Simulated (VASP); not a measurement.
# TaRu (Pm) in VASP: single point with PBEsol

Aim: the single point of TaRu with PBEsol.

Everything below comes from runs of VASP 6.6.1. Logs are shortened: lines on timing, memory, paths and dates and some standing lists are left out, and cuts for length are marked.

## (1) The cell of the first run

The structure is monoclinic, space group Pm (No. 6). Conventional cell: a = 2.867 Å, b = 4.162 Å, c = 2.867 Å, α = 90.00°, β = 109.53°, γ = 90.00°. Ta (site symmetry m) has 8 Ru at 2.45 to 3.49 Å and 6 Ta at 2.87 to 3.31 Å within 3.5 Å. Within 3.5 Å of Ru (site symmetry m) lie 8 Ta at 2.45 to 3.49 Å and 6 Ru at 2.87 to 3.31 Å.

## (2) Single point, PBEsol (atom 1 (Ta) moved by (-0.600, +0.000) A along [1 1 0] and z)

INCAR

```
SYSTEM = TaRu
PREC     = Accurate       ! precision mode
ENCUT    = 500            ! plane-wave cutoff, eV
EDIFF    = 1E-6           ! SCF threshold, eV
ISMEAR   = 0              ! smearing method
SIGMA    = 0.15           ! smearing width, eV
LREAL    = .False.        ! projectors in reciprocal space
LASPH    = .True.         ! aspherical terms in the spheres
NELM     = 120            ! most SCF steps
ALGO     = Normal         ! electronic algorithm
ISIF     = 2              ! what is computed and relaxed
LWAVE    = .False.        ! write WAVECAR
LCHARG   = .True.         ! write CHGCAR
GGA      = PS             ! functional
LELF     = .True.         ! ELF
LVHAR    = .True.       
NBANDS   = 20             ! bands
GGA_COMPAT= .False.
```

KPOINTS

```
regular mesh
0
Gamma
  18 18 12
  0 0 0
```

POSCAR

```
TaRu
1.0
    1.6541220000     -2.3416130000      0.0000000000
    1.6541220000      2.3416130000      0.0000000000
    0.0000000000      0.0000000000      4.1624230000
Ta Ru
1 1
Direct
    0.4623477776      0.2811632399      0.5000000000
    0.0000000000      0.0000000000      0.0000000000
```

Potentials or basis: VASP PAW PBE potentials, release 64 (Ta_pv, Ru_pv).

On the command line:

```sh
> cat potpaw_PBE.64/Ta_pv/POTCAR potpaw_PBE.64/Ru_pv/POTCAR > POTCAR
> mpirun -np 1 vasp_std > vasp.out
```

OUTCAR:

```text
SYSTEM = TaRu
   PREC = Accurate
   ENCUT = 500
   EDIFF = 1E-6
   ISMEAR = 0
   LREAL = .False.
   LASPH = .True.
   NELM = 120
   ISIF = 2
   GGA = PS

 ion  position               nearest neighbor table
   1  0.462  0.281  0.500-   2 2.45   2 2.45   2 2.86   2 2.86   2 2.97   2 2.97
   2  0.000  0.000  0.000-   1 2.45   1 2.45   1 2.86   1 2.86   1 2.97   1 2.97

  LATTYP: Found a base centered orthorhombic cell.
 ALAT       =     3.3082440000
 B/A-ratio  =     1.4156229105
 C/A-ratio  =     1.2581970979

  Lattice vectors:

 A1 = (   1.6541220000,  -2.3416130000,   0.0000000000)
 A2 = (   1.6541220000,   2.3416130000,   0.0000000000)
 A3 = (   0.0000000000,   0.0000000000,   4.1624230000)

Analysis of symmetry for initial positions (statically):
=====================================================================
 Subroutine PRICEL returns:
 Original cell was already a primitive cell.

 Routine SETGRP: Setting up the symmetry group for a
 base centered orthorhombic supercell.

 Subroutine GETGRP returns: Found  2 space group operations
 (whereof  2 operations were pure point group operations)
 out of a pool of  8 trial point group operations.

The static configuration has the point symmetry C_1h.

Analysis of symmetry for dynamics (positions and initial velocities):
=====================================================================
 Subroutine PRICEL returns:
 Original cell was already a primitive cell.

 Routine SETGRP: Setting up the symmetry group for a
 base centered orthorhombic supercell.

 Subroutine GETGRP returns: Found  2 space group operations
 (whereof  2 operations were pure point group operations)
 out of a pool of  8 trial point group operations.

The dynamic configuration has the point symmetry C_1h.

 Subroutine INISYM returns: Found  2 space group operations
 (whereof  2 operations are pure point group operations),
 and found     1 'primitive' translations

----------------------------------------------------------------------------------------

                                     Primitive cell

  volume of cell :      32.2447

  direct lattice vectors                    reciprocal lattice vectors
     1.654122000 -2.341613000  0.000000000     0.302275165 -0.213528025  0.000000000
     1.654122000  2.341613000  0.000000000     0.302275165  0.213528025  0.000000000
     0.000000000  0.000000000  4.162423000     0.000000000  0.000000000  0.240244684

  length of vectors
     2.866927106  2.866927106  4.162423000     0.370087142  0.370087142  0.240244684

  position of ions in fractional coordinates (direct lattice)
     0.462347778  0.281163240  0.500000000
     0.000000000  0.000000000  0.000000000

  ion indices of the primitive-cell ions
   primitive index   ion index
                 1           1
                 2           2

----------------------------------------------------------------------------------------

 KPOINTS: regular mesh

Automatic generation of k-mesh.
 Grid dimensions read from file:
 generate k-points for:   18   18   12

 Generating k-lattice:

  Cartesian coordinates                     Fractional coordinates (reciprocal lattice)
     0.016793065 -0.011862668  0.000000000     0.055555556  0.000000000  0.000000000
     0.016793065  0.011862668  0.000000000     0.000000000  0.055555556  0.000000000
     0.000000000  0.000000000  0.020020390     0.000000000  0.000000000  0.083333333

  Length of vectors
     0.020560397  0.020560397  0.020020390

  Shift w.r.t. Gamma in fractional coordinates (k-lattice)
     0.000000000  0.000000000  0.000000000

 Subroutine IBZKPT returns following result:
 ===========================================

 Found   1148 irreducible k-points:

 Following reciprocal coordinates:
            Coordinates               Weight
  0.000000  0.000000  0.000000      1.000000
  0.055556 -0.000000  0.000000      2.000000
 -0.000000  0.055556  0.000000      2.000000
  0.111111 -0.000000  0.000000      2.000000
 -0.000000  0.111111  0.000000      2.000000
  0.166667 -0.000000  0.000000      2.000000
[... 16 lines left out ...]
  0.166667  0.055556  0.000000      2.000000
  0.055556  0.166667  0.000000      2.000000
 [... further k-points ...]
   k-points           NKPTS =   1148   k-points in BZ     NKDIM =   1148   number of bands    NBANDS=     20
   number of dos      NEDOS =    301   number of ions     NIONS =      2
   total plane-waves  NPLWV =  17280
   dimension x,y,z NGX =    24 NGY =   24 NGZ =   30
   dimension x,y,z NGXF=    48 NGYF=   48 NGZF=   60
   ions per type =               1   1
   NGX,Y,Z   is equivalent  to a cutoff of  13.92, 13.92, 11.98 a.u.
   NGXF,Y,Z  is equivalent  to a cutoff of  27.83, 27.83, 23.96 a.u.
 SYSTEM =  TaRu
   PREC   = accura    normal or accurate (medium, high low for compatibility)
   ISTART =      0    job   : 0-new  1-cont  2-samecut
   ICHARG =      2    charge: 1-file 2-atom 10-const
   ISPIN  =      1    spin polarized calculation?
   LNONCOLLINEAR =      F non collinear calculations
   LSORBIT =      F    spin-orbit coupling
   LASPH  =      T    aspherical Exc in radial PAW
   ENCUT  =  500.0 eV  36.75 Ry    6.06 a.u.   5.23  5.23  7.59*2*pi/ulx,y,z
   NELM   =    120;   NELMIN=  2; NELMDL= -5     # of ELM steps
   EDIFF  = 0.1E-05   stopping-criterion for ELM
   LREAL  =      F    real-space projection
   EDIFFG = 0.1E-04   stopping-criterion for IOM
   NSW    =      0    number of steps for IOM
   IBRION =     -1    ionic relax: 0-MD 1-quasi-New 2-CG
   NFREE  =      0    steps in history (QN), initial steepest desc. (CG)
   ISIF   =      2    stress and relaxation
   ISYM   =      2    0-nonsym 1-usesym 2-fastsym
   POTIM  = 0.5000    time-step for ionic-motion
   TEBEG  =    0.0;   TEEND  =   0.0 temperature during run
   PSTRESS=    0.0 pullay stress
   NELECT =      25.0000    total number of electrons
   NUPDOWN=      -1.0000    fix difference up-down
   EMIN   =  10.00;   EMAX   =-10.00  energy-range for DOS
   EFERMI =   0.00;   METHOD = LEGACY
   ISMEAR =     0;   SIGMA  =   0.15  broadening in eV -4-tet -1-fermi 0-gaus
   EFERMI_NEDOS =   21; number of points for ismear=-14 and -15
   IALGO  =     38    algorithm
   IMIX   =      4    mixing-type and parameters
     AMIX     =   0.40;   BMIX     =  1.00
     AMIX_MAG =   1.60;   BMIX_MAG =  1.00
  volume/ion in A,a.u.               =      16.12       108.80
  Fermi-wavevector in a.u.,A,eV,Ry     =   1.503956  2.842065 30.774807  2.261884
  Thomas-Fermi vector in A             =   2.614999
   LORBIT       =      0    0 simple, 1 ext, 2 COOP (PROOUT), +10 PAW based schemes
   GGA     = PS    functional components
   LHFCALC =     F    Hartree Fock is set to
   AEXX    =    0.0000 exact exchange contribution
   IVDW    =     0    specifies the selected vdW correction
   LEPSILON=     F    determine dielectric tensor
   LRPA    =     F    only Hartree local field effects (RPA)
 non-spin polarized calculation
 Gauss-broadening in eV      SIGMA  =   0.15
  energy-cutoff  :      500.00
  volume of cell :       32.24
 maximum number of plane-waves:       832
 NGX is ok and might be reduce to    24
   NGX = 11   NGY = 11   NGZ = 15

 number of electron      24.9999998 magnetization

 Free energy of the ion-electron system (eV)
  ---------------------------------------------------
  ext. energy  EPLUGINS =         0.00000000
  ---------------------------------------------------
  free energy    TOTEN  =       -22.32226980 eV

  energy without entropy =      -22.29758330  energy(sigma->0) =      -22.30992655

 E-fermi :   8.5026     XC(G=0): -13.2284

 val. band max:        8.5021254528   @ k =   0.2778   0.1111   0.5000
 cond. band min:       8.5037606753   @ k =   0.0556   0.3333  -0.2500
 fundamental gap:      0.0016352225
 Fermi energy:         8.5025820088

 k-point     1 :       0.0000    0.0000    0.0000
  band No.  band energies     occupation
      1     -34.1711      2.00000
      2     -33.8794      2.00000
      3     -33.7277      2.00000
      4     -25.7607      2.00000
      5     -25.4247      2.00000
      6     -25.2568      2.00000
[... 12 lines left out ...]
     19      19.5714      0.00000
     20      20.4698      0.00000

 k-point     2 :       0.0556   -0.0000    0.0000
  band No.  band energies     occupation
      1     -34.1689      2.00000
      2     -33.8858      2.00000
      3     -33.7313      2.00000
      4     -25.7603      2.00000
      5     -25.4389      2.00000
      6     -25.2713      2.00000
[... 12 lines left out ...]
     19      19.5707      0.00000
     20      20.3613      0.00000

 k-point     3 :      -0.0000    0.0556    0.0000
  band No.  band energies     occupation
      1     -34.1695      2.00000
      2     -33.8819      2.00000
      3     -33.7349      2.00000
      4     -25.7590      2.00000
      5     -25.4391      2.00000
      6     -25.2707      2.00000
[... 12 lines left out ...]
     19      19.5710      0.00000
     20      20.4316      0.00000

 k-point     4 :       0.1111   -0.0000    0.0000
  band No.  band energies     occupation
      1     -34.1626      2.00000
      2     -33.9055      2.00000
      3     -33.7402      2.00000
      4     -25.7593      2.00000
      5     -25.4907      2.00000
      6     -25.3015      2.00000
[... 12 lines left out ...]
     19      19.5673      0.00000
     20      20.1270      0.00000

 k-point     5 :      -0.0000    0.1111    0.0000
  band No.  band energies     occupation
      1     -34.1648      2.00000
      2     -33.8905      2.00000
      3     -33.7544      2.00000
      4     -25.7541      2.00000
      5     -25.4907      2.00000
      6     -25.3000      2.00000
[... 12 lines left out ...]
     19      19.5691      0.00000
     20      20.2143      0.00000
[... 353 lines left out ...]
      6     -25.3213      2.00000
[... 12 lines left out ...]
     19      19.5582      0.00000
     20      19.8842      0.00000

 k-point    22 :       0.0556    0.1111    0.0000
  band No.  band energies     occupation
      1     -34.1607      2.00000
      2     -33.9022      2.00000
      3     -33.7586      2.00000
      4     -25.7556      2.00000
      5     -25.5194      2.00000
      6     -25.3205      2.00000
[... 12 lines left out ...]
     19      19.5613      0.00000
     20      19.9390      0.00000

 k-point    23 :       0.1667    0.0556    0.0000
  band No.  band energies     occupation
      1     -34.1489      2.00000
      2     -33.9469      2.00000
      3     -33.7599      2.00000
      4     -25.7586      2.00000
      5     -25.6173      2.00000
      6     -25.3531      2.00000
[... 12 lines left out ...]
     19      19.2712      0.00000
     20      19.5970      0.00000

 k-point    24 :       0.0556    0.1667    0.0000
  band No.  band energies     occupation
      1     -34.1530      2.00000
      2     -33.9206      2.00000
      3     -33.7847      2.00000
      4     -25.7486      2.00000
      5     -25.6150      2.00000
      6     -25.3528      2.00000
[... 12 lines left out ...]
     19      19.3500      0.00000
     20      19.6012      0.00000

 [... further k-points ...]

------------------------ aborting loop because EDIFF is reached ----------------------------------------

  FORCE on cell =-STRESS in cart. coord.  units (eV):
  Direction    XX          YY          ZZ          XY          YZ          ZX
  --------------------------------------------------------------------------------------
  -------------------------------------------------------------------------------------
  Total       -0.6268655     -0.1738731      1.9353719     -0.5490712      0.0000000      0.0000000
  in kB      -31.1477094     -8.6394125     96.1648025    -27.2822602      0.0000000      0.0000000
  external PRESSURE =      18.7925602 kB  Pullay stress =       0.0000000 kB

 VOLUME and BASIS-vectors are now :
 -----------------------------------------------------------------------------
  energy-cutoff  :      500.00
  volume of cell :       32.24
      direct lattice vectors                 reciprocal lattice vectors
     1.654122000 -2.341613000  0.000000000     0.302275165 -0.213528025  0.000000000
     1.654122000  2.341613000  0.000000000     0.302275165  0.213528025  0.000000000
     0.000000000  0.000000000  4.162423000     0.000000000  0.000000000  0.240244684

 POSITION                                       TOTAL-FORCE (eV/Angst)
 -----------------------------------------------------------------------------------
      1.22986     -0.42426      2.08121         1.824122      0.477149      0.000000
      0.00000      0.00000      0.00000        -1.824122     -0.477149      0.000000
 -----------------------------------------------------------------------------------
    total drift:                                0.000091     -0.000203      0.000000

  FREE ENERGIE OF THE ION-ELECTRON SYSTEM (eV)
  ---------------------------------------------------
  free  energy   TOTEN  =       -22.3222697973 eV

  energy  without entropy=      -22.2975833041  energy(sigma->0) =      -22.30992655
```

It took 12 min on 1 thread of Oxide Virtual Turin-like, shared host; peak memory 0.7 GiB.

What came out:

* Free energy: -22.3223 eV
* Pressure: 1.9 GPa
* Largest force: 1.885 eV/Å
* Band gap on the k mesh: zero (an odd number of electrons rules out a gap without spin polarisation)

Forces in eV/Å, atoms in the order of the input:
```
Ta   1.824  0.477  0.000
Ru  -1.824 -0.477  0.000
```

Caveat: the cell differs from its parent crystal (atom 1 (Ta) moved by (-0.600, +0.000) A along [1 1 0] and z); the stress differs along the axes, from -3 to 10 GPa; the PAW data sets were made with another functional, which shifts forces and pressure a little; spin-orbit coupling is left out, which moves the levels of the heavy elements.
